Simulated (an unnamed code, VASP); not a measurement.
# YSi2Ir2: VASP beside the unnamed code

Wanted: the spread between two codes on one cell, functional and k mesh. The cell is taken from a series of VASP runs on this material, whose earlier steps may have relaxed, scaled or displaced it; both programs get it as it stands.

Program: the unnamed code. Level of theory: plane waves, with VASP 6.6.1 beside it; relaxation of cell and atoms at PBE. Results are calculated unless marked as measured.

### 1. Set-up

The structure is tetragonal, space group I4/mmm (No. 139). Conventional cell: a = 4.082 Å, b = 4.082 Å, c = 9.970 Å, α = 90.00°, β = 90.00°, γ = 90.00°. Nearest to Ir lie 4 Si at 2.41 Å and 4 Ir at 2.89 Å and 4 Y at 3.22 Å. Nearest to Y lie 10 Si at 3.13 to 3.77 Å and 8 Ir at 3.22 Å. Si has 4 Ir at 2.41 Å and 1 Si at 2.42 Å and 5 Y at 3.13 to 3.77 Å nearest. Farther neighbours are not listed.

### 2. The unnamed code: relaxation of cell and atoms, PBE

The unnamed code runs on its default PAW (the set named soft_2) files.

The relaxed volume is the usual yardstick between codes: its relative difference is about their pressure difference at one cell divided by the bulk modulus.

Contents of input.yaml:

```yaml
crystal:
  lattice:
    - [-2.0410364061, 2.0410364061, 4.9850557358]
    - [2.0410364061, -2.0410364061, 4.9850557358]
    - [2.0410364061, 2.0410364061, -4.9850557358]
  atoms:
    - { symbol: Ir, position: [0.25, 0.75, 0.5] }
    - { symbol: Ir, position: [0.75, 0.25, 0.5] }
    - { symbol: "Y", position: [0.0, 0.0, 0.0] }
    - { symbol: Si, position: [0.3786116947, 0.3786116947, 0.0] }
    - { symbol: Si, position: [0.6213883053, 0.6213883053, 0.0] }
hamiltonian:
  xc: pbe
  pseudopotentials: { kind: paw }
kpoints:
  mp_grid: { grid: [10, 10, 10] }
scf:
  occupations: { method: methfessel_paxton, width: 0.15 }
relax:
  f_tol: 0.01
  max_steps: 60
  cell: { stress_tol: 0.05 }
output:
  forces: true
  stress: true
```

The run is started by

```sh
dft run input.yaml --threads 4 --pin off --max-ram 9216MiB --backend cpu --events-out ev --progress --plain --runs-dir out
```

Numbers of over 12 decimals in the logs are rounded to 6 here.

The log of the run:

```text
Engine: dft, aarch64-unknown-linux-gnu
Pseudopotentials: kind: paw
Pseudopotential: Ir, paw, valence charge 17, recommended cutoff 420 eV (normal), Ir.paw
Pseudopotential: Y, paw, valence charge 11, recommended cutoff 420 eV (normal), Y.paw
Pseudopotential: Si, paw, valence charge 4, recommended cutoff 420 eV (normal), Si.paw
Functional definition: PBE
  parameter kappa = 0.804
  parameter beta = 0.066725
  exchange = pbe_x(kappa = kappa, mu = beta*pi^2/3)
  correlation = pbe_c(beta = beta)
Crystal: 5 atoms, lattice volume = 83.068 Å³
Basis set: ecut = 420 eV, 1653 PW (Γ), exchange–correlation on 80×80×80 points (8 copies of the dense FFT grid, shifted against one another)
Bands: 32, of which v1, the nominal top of the filled ones, is band 27 counted from 1 (26 counted from 0)
Symmetry: 16 space group operations
Space group: I4/mmm (ITA 139), of the structure as read, at distance tolerance 4.4e-5 Å
k-points: 102 of 1000
Non-local potential: Ir, projectors of the file, l = 0: 3, l = 1: 2, l = 2: 2, l = 3: 1
Non-local potential: Y, projectors of the file, l = 0: 3, l = 1: 2, l = 2: 2, l = 3: 1
Non-local potential: Si, projectors of the file, l = 0: 2, l = 1: 2, l = 2: 2
PAW form: soft (Blöchl's): semilocal exchange-correlation on the pseudo side does not see the compensation charge
PAW one-centre angular grid: Ir, 590 points (default); XC on 64 Gauss nodes
PAW one-centre angular grid: Y, 590 points (default); XC on 64 Gauss nodes
PAW one-centre angular grid: Si, 110 points (default); XC on 64 Gauss nodes
Initial density: superposition of atomic densities (neutral atoms: chi_scale 0, normalization atom), corrected by the library's trained network
Initial wavefunctions: pseudopotential atomic-orbital guess
Functional: x = pbe(κ = 0.804, μ = 0.219515), c = pbe(β = 0.066725)
SCF iter   1: F=—  HF=-28996.322457 eV  |F-HF|=—  |Δ(HF+E_count)|=         —  Δρ=2.70e-3  dr2=4.63e-3  ethr=1.77e-3  ⟨swp⟩=5.2  Hψ=12756  notcnv=0
preconditioner: auto → Kerker (q_TF=auto, 2.531 Å⁻¹)  [metal: Δε(μ)=0.002 eV  Ē_g=9.877 eV  σ=0.150 eV  W_gap=0.01  n_scr=32 (ndim 8)  ℏωp=24.1 eV  f_vac=0.000  D(μ)=2.10/eV (n_scr^D=10)]
SCF iter   2: F=—  HF=-28996.323355 eV  |F-HF|=—  |Δ(HF+E_count)|=   8.98e-4  S|Δr|=    0.00e0  Δρ=1.44e-3  dr2=1.23e-3  ethr=8.74e-6  ⟨swp⟩=2.1  Hψ=5644  notcnv=0
SCF iter   3: F=—  HF=-28996.323408 eV  |F-HF|=—  |Δ(HF+E_count)|=   5.28e-5  S|Δr|=    0.00e0  Δρ=3.17e-4  dr2=1.32e-4  ethr=2.32e-6  ⟨swp⟩=2.4  Hψ=4671  notcnv=0
SCF iter   4: F=—  HF=-28996.323380 eV  |F-HF|=—  |Δ(HF+E_count)|=   2.81e-5  S|Δr|=    0.00e0  Δρ=9.08e-5  dr2=1.38e-5  ethr=2.49e-7  ⟨swp⟩=2.1  Hψ=4505  notcnv=0
SCF iter   5: F=—  HF=-28996.323373 eV  |F-HF|=—  |Δ(HF+E_count)|=   6.77e-6  S|Δr|=    0.00e0  Δρ=1.80e-5  dr2=4.94e-7  ethr=2.60e-8  ⟨swp⟩=2.0  Hψ=4800  notcnv=0
SCF iter   6: F=-28996.323373 eV  HF=-28996.323373 eV  |F-HF|=1.12e-8  |Δ(HF+E_count)|=   2.45e-8  S|Δr|=    0.00e0  Δρ=4.18e-6  dr2=1.91e-8  ethr=1.89e-10  ⟨swp⟩=4.0  Hψ=10396  notcnv=0
SCF 1 converged in 6 iterations: F = -28996.323373 eV  dr2 = 1.91e-8
  greatest PAW one-centre occupation: 1.000 electrons in one spin orbital (limit 2), on the Ir atom at site 1 (counted from 0), in its partial waves of l = 0
relax step   1: F+E_penalty+E_count = -28996.32337324 eV  Δ(F+E_penalty+E_count) = +0.000e0 eV  max|allowed force component| = 4.566e-2 eV/Å  Δτ_max = 0.0000 Å  P = -0.087 GPa  Ω = 83.068 Å³  (6 SCF iters, dr2 threshold 1.00e-7 eV, accepted)
[...]
relax step   2: F+E_penalty+E_count = -28996.32348795 eV  Δ(F+E_penalty+E_count) = -1.147e-4 eV  max|allowed force component| = 1.709e-2 eV/Å  Δτ_max = 0.0010 Å  P = +0.049 GPa  Ω = 83.028 Å³  energy of the carried Pulay correction = +1.033e-5 eV  (3 SCF iters, dr2 threshold 1.30e-7 eV, accepted)
[...]
relax step   3: F+E_penalty+E_count = -28996.32349348 eV  Δ(F+E_penalty+E_count) = -5.522e-6 eV  max|allowed force component| = 5.793e-3 eV/Å  Δτ_max = 0.0012 Å  P = -0.018 GPa  Ω = 83.075 Å³  energy of the carried Pulay correction = -1.945e-6 eV  (4 SCF iters, dr2 threshold 1.83e-8 eV, accepted)
[...]
relax step   4: F+E_penalty+E_count = -28996.32349376 eV  Δ(F+E_penalty+E_count) = -2.874e-7 eV  max|allowed force component| = 5.800e-3 eV/Å  Δτ_max = 0.0000 Å  P = -0.018 GPa  Ω = 83.075 Å³  stress off target by 2.34e-2 GPa  SCF on the basis re-selected at this cell (its energy is not comparable with the rows above)  (4 SCF iters)
basis re-selected at this cell: Δ(F+E_penalty+E_count) = -2.874e-7 eV, ΔP = -0.000 GPa vs the last step (what re-selecting the basis moved, of the pressure what is left beyond the Pulay correction that the steps carried, after the strain that the cell walked since its last selection, with what the two solves' SCF thresholds leave and, on support functions, any second-order correction that the steps lacked; it is no m [...]
SCF converged after 4 iterations
Stability not checked: this state was not tested for a lower state beside it, because cold or Methfessel-Paxton smearing, or corrected tetrahedra, fill the levels in a way that the test cannot read (fill_not_monotonic; see scf.lower_state_search)
Free energy (F): -28996.323494 eV
Harris-Foulkes:  -28996.323494 eV  (|F-HF|=2.18e-11)
Internal energy: -28996.321026 eV  (E = F + TS)
E sigma→0 (E₀):  -28996.322877 eV
Entropy (-TS):   -0.002468 eV (-0.494 meV/atom)
Fermi energy:    16.154536 eV
--- Per-component energies (eV) ---
  E_band       = -452.834324
  E_kinetic    = 1641.551642
  E_local      = -4391.286755  (includes V_loc(G=0)·N_el)
  E_nonlocal   = 244.090620
  E_hartree    = 1737.622264
  E_xc         = -825.021285
  E_vxc        = -900.003718  (∫ρ·V_xc dr)
  E_paw        = -22297.943667  (= ΣΔE_a)
  E_vpaw       = -522.430679  (= ΣTr[D̂ρ^β])
  E_aug_tail   = 0.000153  (compensation charges beyond the density's cutoff)
  E_ewald      = -5105.333998
  E_smearing   = -0.002468  (= −TS)
  E_closure    = -0.000000  (closes the sum)
  Σ components = -28996.323494   (vs F -28996.323494, Δ=0.00e0)
--- Forces (eV/Å), atoms counted from 1 ---
  atom   1  Ir     0.00000000    -0.00000000     0.00000000
  atom   2  Ir     0.00000000    -0.00000000     0.00000000
  atom   3  Y      0.00000000     0.00000000    -0.00000000
  atom   4  Si     0.00000000     0.00000000     0.00580049
  atom   5  Si     0.00000000     0.00000000    -0.00580049
  max |Σ_I F_I| component: 3.73e-17 eV/Å
--- Stress (GPa, compression-positive) ---
       -0.023414      -0.000000       0.000000
       -0.000000      -0.023414       0.000000
        0.000000       0.000000      -0.006704
  P = ⅓ Tr σ = -0.0178 GPa (-0.178 kbar)
--- Relaxed structure (3 steps of the walk, 3 accepted, 1 SCFs on fresh bases) ---
  F+E_penalty+E_count = -28996.32349376 eV   max|allowed force component| = 5.800e-3 eV/Å   (the final SCF, on the basis selected at the relaxed cell)
  cell:  # Å, volume = 83.0751 Å³
    - [-2.040494, 2.040494, 4.988157]
    - [2.040494, -2.040494, 4.988157]
    - [2.040494, 2.040494, -4.988157]
  atoms:
    - { symbol: Ir, position: [0.250000, 0.75, 0.5] }
    - { symbol: Ir, position: [0.75, 0.250000, 0.5] }
    - { symbol: Y, position: [0, 0, 0] }
    - { symbol: Si, position: [0.378390, 0.378390, 0] }
    - { symbol: Si, position: [0.621610, 0.621610, 0] }
```

Run time: 14 s. Hardware: 4 threads of Arm Neoverse V1, shared host; peak memory 0.57 GiB.

### 3. VASP: relaxation of cell and atoms, PBE

The same cell, functional, mesh and smearing now go to VASP, with its own data sets and cutoff.

Lines of VASP's logs that name or quote its potential files are left out.

Contents of INCAR:

```
SYSTEM = YSi2Ir2
PREC = Accurate
ENCUT = 450
EDIFF = 1E-06
NELM = 100
ISMEAR = 1
SIGMA = 0.15
LREAL = .FALSE.
ALGO = Normal
GGA = PE
NBANDS = 24
LASPH = .TRUE.
LORBIT = 11
LWAVE = .FALSE.
LCHARG = .FALSE.
KPAR = 8
IBRION = 2
NSW = 50
ISIF = 3
EDIFFG = -0.006
```

Contents of POSCAR:

```
YSi2Ir2
1.0
   -2.0410364061      2.0410364061      4.9850557358
    2.0410364061     -2.0410364061      4.9850557358
    2.0410364061      2.0410364061     -4.9850557358
Ir Y Si
2 1 2
Direct
    0.2500000000      0.7500000000      0.5000000000
    0.7500000000      0.2500000000      0.5000000000
    0.0000000000      0.0000000000      0.0000000000
    0.3786116947      0.3786116947      0.0000000000
    0.6213883053      0.6213883053      0.0000000000
```

Contents of KPOINTS:

```
Automatic mesh
0
Gamma
10 10 10
0 0 0
```

PAW data sets: Ir, Y_sv and Si (PBE family, release 64).

The run is started by

```sh
mpirun -np 8 vasp_std
```

The log of the run:

```text
[banner, memory and clock lines left out]
running    8 mpi-ranks, on    1 nodes
 distrk:  each k-point on    1 cores,    8 groups
 distr:  one band on    1 cores,    1 groups

 POSCAR found type information on POSCAR IrY Si
 POSCAR found :  3 types and       5 ions
|                                                                             |
|           W    W    AA    RRRRR   N    N  II  N    N   GGGG   !!!           |
|           W    W   A  A   R    R  NN   N  II  NN   N  G    G  !!!           |
|           W    W  A    A  R    R  N N  N  II  N N  N  G       !!!           |
|           W WW W  AAAAAA  RRRRR   N  N N  II  N  N N  G  GGG   !            |
|           WW  WW  A    A  R   R   N   NN  II  N   NN  G    G                |
|           W    W  A    A  R    R  N    N  II  N    N   GGGG   !!!           |
|                                                                             |
|     For optimal performance we recommend to set                             |
|       NCORE = 2 up to number-of-cores-per-socket                            |
|     NCORE specifies how many cores store one orbital (NPAR=cpu/NCORE).      |
|     This setting can greatly improve the performance of VASP for DFT.       |
|     The default, NCORE=1 might be grossly inefficient on modern             |
|     multi-core architectures or massively parallel machines. Do your        |
|     Unfortunately you need to use the default for GW and RPA                |
|     calculations (for HF NCORE is supported but not extensively tested      |
|     yet).                                                                   |
|                                                                             |

 LDA part: xc-table for (Slater+PW92), standard interpolation
 POSCAR, INCAR and KPOINTS ok, starting setup
 FFT: planning ... GRIDC
 FFT: planning ... GRID_SOFT
 FFT: planning ... GRID
 WAVECAR not read
 entering main loop
       N       E                     dE             d eps       ncg     rms          rms(c)
DAV:   1     0.239771499489E+03    0.23977E+03   -0.15347E+04  4896   0.130E+03
DAV:   2    -0.221751799708E+02   -0.26195E+03   -0.25080E+03  4912   0.368E+02
DAV:   3    -0.419335336659E+02   -0.19758E+02   -0.19347E+02  7176   0.833E+01
DAV:   4    -0.426895337488E+02   -0.75600E+00   -0.75438E+00  7752   0.177E+01
DAV:   5    -0.427036722766E+02   -0.14139E-01   -0.14135E-01  7024   0.191E+00    0.356E+01
DAV:   6    -0.408148503682E+02    0.18888E+01   -0.83251E+00  8040   0.238E+01    0.185E+01
DAV:   7    -0.405224752404E+02    0.29238E+00   -0.23080E+00  7808   0.103E+01    0.121E+01
DAV:   8    -0.404384868965E+02    0.83988E-01   -0.61757E-01  7688   0.687E+00    0.262E+00
DAV:   9    -0.404278606618E+02    0.10626E-01   -0.69563E-02  6232   0.164E+00    0.521E-01
DAV:  10    -0.404276623969E+02    0.19826E-03   -0.75220E-03  7280   0.706E-01    0.182E-01
DAV:  11    -0.404276090534E+02    0.53344E-04   -0.63539E-04  7520   0.192E-01    0.112E-01
DAV:  12    -0.404276114245E+02   -0.23711E-05   -0.62210E-05  6952   0.652E-02    0.203E-02
DAV:  13    -0.404276105301E+02    0.89444E-06   -0.71401E-06  6872   0.193E-02
   1 F= -.40427611E+02 E0= -.40426797E+02  d E =-.404276E+02
 curvature:   0.00 expect dE= 0.000E+00 dE for cont linesearch  0.000E+00
 trial: gam= 0.00000 g(F)=  0.730E-06 g(S)=  0.100E-04 ort = 0.000E+00 (trialstep = 0.100E+01)
 search vector abs. value=  0.108E-04
 reached required accuracy - stopping structural energy minimisation
```

From OUTCAR (step 3):

```text
ion  position               nearest neighbor table
   1  0.250  0.750  0.500-   4 2.41   5 2.41   4 2.41   5 2.41   2 2.89   2 2.89   2 2.89   2 2.89
                             3 3.22   3 3.22   3 3.22   3 3.22
   2  0.750  0.250  0.500-   4 2.41   5 2.41   4 2.41   5 2.41   1 2.89   1 2.89   1 2.89   1 2.89
                             3 3.22   3 3.22   3 3.22   3 3.22
   3  0.000  0.000  0.000-   5 3.13   5 3.13   5 3.13   4 3.13   5 3.13   4 3.13   4 3.13   4 3.13
                             1 3.22   2 3.22   2 3.22   1 3.22   2 3.22   1 3.22   1 3.22   2 3.22
   4  0.379  0.379  0.000-   1 2.41   2 2.41   1 2.41   2 2.41   5 2.42   3 3.13   3 3.13   3 3.13
                             3 3.13
   5  0.621  0.621  0.000-   1 2.41   2 2.41   1 2.41   2 2.41   4 2.42   3 3.13   3 3.13   3 3.13
                             3 3.13

  LATTYP: Found a body centered tetragonal cell.
 ALAT       =     4.0820728122
 C/A-ratio  =     2.4424139231

 Subroutine GETGRP returns: Found 16 space group operations
 (whereof 16 operations were pure point group operations)

The static configuration has the point symmetry D_4h.

 Found    102 irreducible k-points:

   k-points           NKPTS =    102   k-points in BZ     NKDIM =    102   number of bands    NBANDS=     24

   dimension x,y,z NGX =    40 NGY =   40 NGZ =   40
   dimension x,y,z NGXF=    80 NGYF=   80 NGZF=   80

   ENCUT  =  450.0 eV  33.07 Ry    5.75 a.u.   9.96  9.96  9.96*2*pi/ulx,y,z

   NELECT =      37.0000    total number of electrons

 k-points in reciprocal lattice and weights: Automatic mesh
   0.00000000  0.00000000  0.00000000       0.001
   0.10000000 -0.00000000  0.00000000       0.008
   0.20000000 -0.00000000  0.00000000       0.008
   0.30000000 -0.00000000  0.00000000       0.008
   0.40000000 -0.00000000  0.00000000       0.008
   0.50000000 -0.00000000  0.00000000       0.004
   0.10000000  0.10000000  0.00000000       0.008
   0.20000000  0.10000000  0.00000000       0.016
   0.30000000  0.10000000  0.00000000       0.016
[...]
-0.40000000 -0.40000000  0.40000000       0.002
   0.50000000  0.50000000  0.50000000       0.001

 average (electrostatic) potential at core
       1 -50.4707       2 -50.4707       3 -32.5087       4 -81.3408       5 -81.3408

 E-fermi :   8.2182

 k-point     1 :       0.0000    0.0000    0.0000
  band No.  band energies     occupation
    ...
     15       6.1039      2.00000
     16       7.1005      2.00000
     17       7.1005      2.00000
     18       7.1119      2.00000
     19       7.6009      2.00000
     20       8.8454     -0.00000
     21      10.4678     -0.00000
     22      10.4678     -0.00000
     23      10.8016     -0.00000
     24      11.7826      0.00000

 k-point     2 :       0.1000   -0.0000    0.0000
  band No.  band energies     occupation
    ...
     15       6.1721      2.00000
     16       6.9171      2.00000
     17       6.9840      2.00000
     18       7.0284      2.00000
     19       7.6258      2.00000
     20       8.9567     -0.00000
     21       9.8211     -0.00000
     22      10.2769     -0.00000
     23      11.6324      0.00000
     24      12.0409      0.00000

 k-point     3 :       0.2000   -0.0000    0.0000
  band No.  band energies     occupation
    ...
     15       6.3497      2.00000
     16       6.4787      2.00000
     17       6.6073      2.00000
     18       6.8800      2.00000
     19       7.7424      2.00007
     20       8.9171     -0.00000
     21       9.5826     -0.00000
     22      10.1870     -0.00000
     23      12.3703      0.00000
     24      12.7040      0.00000

  Total        0.0219646      0.0219646      0.0086038      0.0000000     -0.0000000      0.0000000
  in kB        0.4236454      0.4236454      0.1659476      0.0000000     -0.0000000      0.0000000
  external PRESSURE =       0.3377461 kB  Pullay stress =       0.0000000 kB

  energy-cutoff  :      450.00
  volume of cell :       83.07
      direct lattice vectors                 reciprocal lattice vectors
    -2.041036406  2.041036406  4.985055736     0.000000000  0.244973582  0.100299781
     2.041036406 -2.041036406  4.985055736     0.244973582  0.000000000  0.100299781
     2.041036406  2.041036406 -4.985055736     0.244973582  0.244973582  0.000000000

 POSITION                                       TOTAL-FORCE (eV/Angst)
 -----------------------------------------------------------------------------------
      2.04104      0.00000      2.49253        -0.000000     -0.000000      0.000000
      0.00000      2.04104      2.49253        -0.000000     -0.000000      0.000000
      0.00000      0.00000      0.00000        -0.000000     -0.000000      0.000000
      0.00000      0.00000      3.77480         0.000000      0.000000      0.002751
      0.00000      0.00000      6.19531        -0.000000     -0.000000     -0.002751
 -----------------------------------------------------------------------------------
    total drift:                               -0.000000     -0.000000     -0.000000

  FREE ENERGIE OF THE ION-ELECTRON SYSTEM (eV)
  ---------------------------------------------------
  free  energy   TOTEN  =       -40.4276105301 eV

  energy  without entropy=      -40.4251706599  energy(sigma->0) =      -40.42679724

 reached required accuracy - stopping structural energy minimisation

 total charge
# of ion       s       p       d       f       tot
--------------------------------------------------
    1        0.660   0.712   7.186   0.000   8.559
    2        0.660   0.712   7.186   0.000   8.559
    3        2.165   6.346   0.970   0.045   9.525
    4        0.730   0.916   0.000   0.000   1.646
    5        0.730   0.916   0.000   0.000   1.646
--------------------------------------------------
tot          4.946   9.602  15.343   0.045  29.935

[... 3 further parts left out ...]
```

CONTCAR:

```
YSi2Ir2
   1.00000000000000
    -2.0410364060999999    2.0410364060999999    4.9850557357999996
     2.0410364060999999   -2.0410364060999999    4.9850557357999996
     2.0410364060999999    2.0410364060999999   -4.9850557357999996
  Ir              Y               Si
     2     1     2
Direct
     0.2500000000000000    0.7500000000000000    0.5000000000000000
     0.7500000000000000    0.2500000000000000    0.5000000000000000
     0.0000000000000000    0.0000000000000000    0.0000000000000000
     0.3786116946999982    0.3786116946999982    0.0000000000000000
     0.6213883053000018    0.6213883053000018    0.0000000000000000
```

This run has no spin polarisation. Its electron count is odd, so without a moment it is a metal by construction.

### 4. Side by side

Known differences besides the potentials themselves: both relaxations stop at a tolerance, which leaves soft axes loose, and VASP keeps its plane-wave basis; the data sets hold 53 valence electrons in the unnamed code (default PAW (the set named soft_2) files) and 37 in VASP; the cutoff is 420 eV in the unnamed code and 450 eV in VASP; the unnamed code adds a Pulay correction to the stress that steers its cell, VASP none. Total energies have different zeros and are not compared.

Compared:

```tsv
quantity	unnamed code	VASP	difference
volume (Å³)	83.08	83.07	+0.01 %
edge a after relaxation, in the typed setting (Å)	5.763	5.760	+0.04 %
```

The walks stopped with -0.02 GPa left in the unnamed code and 0.03 GPa in VASP; each walk ends within a tolerance, so the volume difference is uncertain by about these residues over the bulk modulus, most in soft cells.

### 5. What came out

- difference in edge a after relaxation, in the typed setting (relaxation of cell and atoms, PBE): 0.040 %

**Reading.** The difference in edge a after relaxation, in the typed setting is 0.040 % (relaxation of cell and atoms, PBE), within the 1.2 % picked in this series as the mark of a large difference, as far as the stopping tolerances let one tell. How closely two codes agree says nothing of how well the functional describes the real material.

[Lines on the potential files, build, host, timing and source positions are cut from VASP's logs without a mark.]

[Logs are printed without paths, hosts, clocks, repeated set-up lines and the standing remarks that a program may print on its own settings, such as how far it seeks lower states.]

[Hosts, paths, dates, database ids (printed as entryN), source tags and the programs' standing remarks are cut or masked in the printed files.]
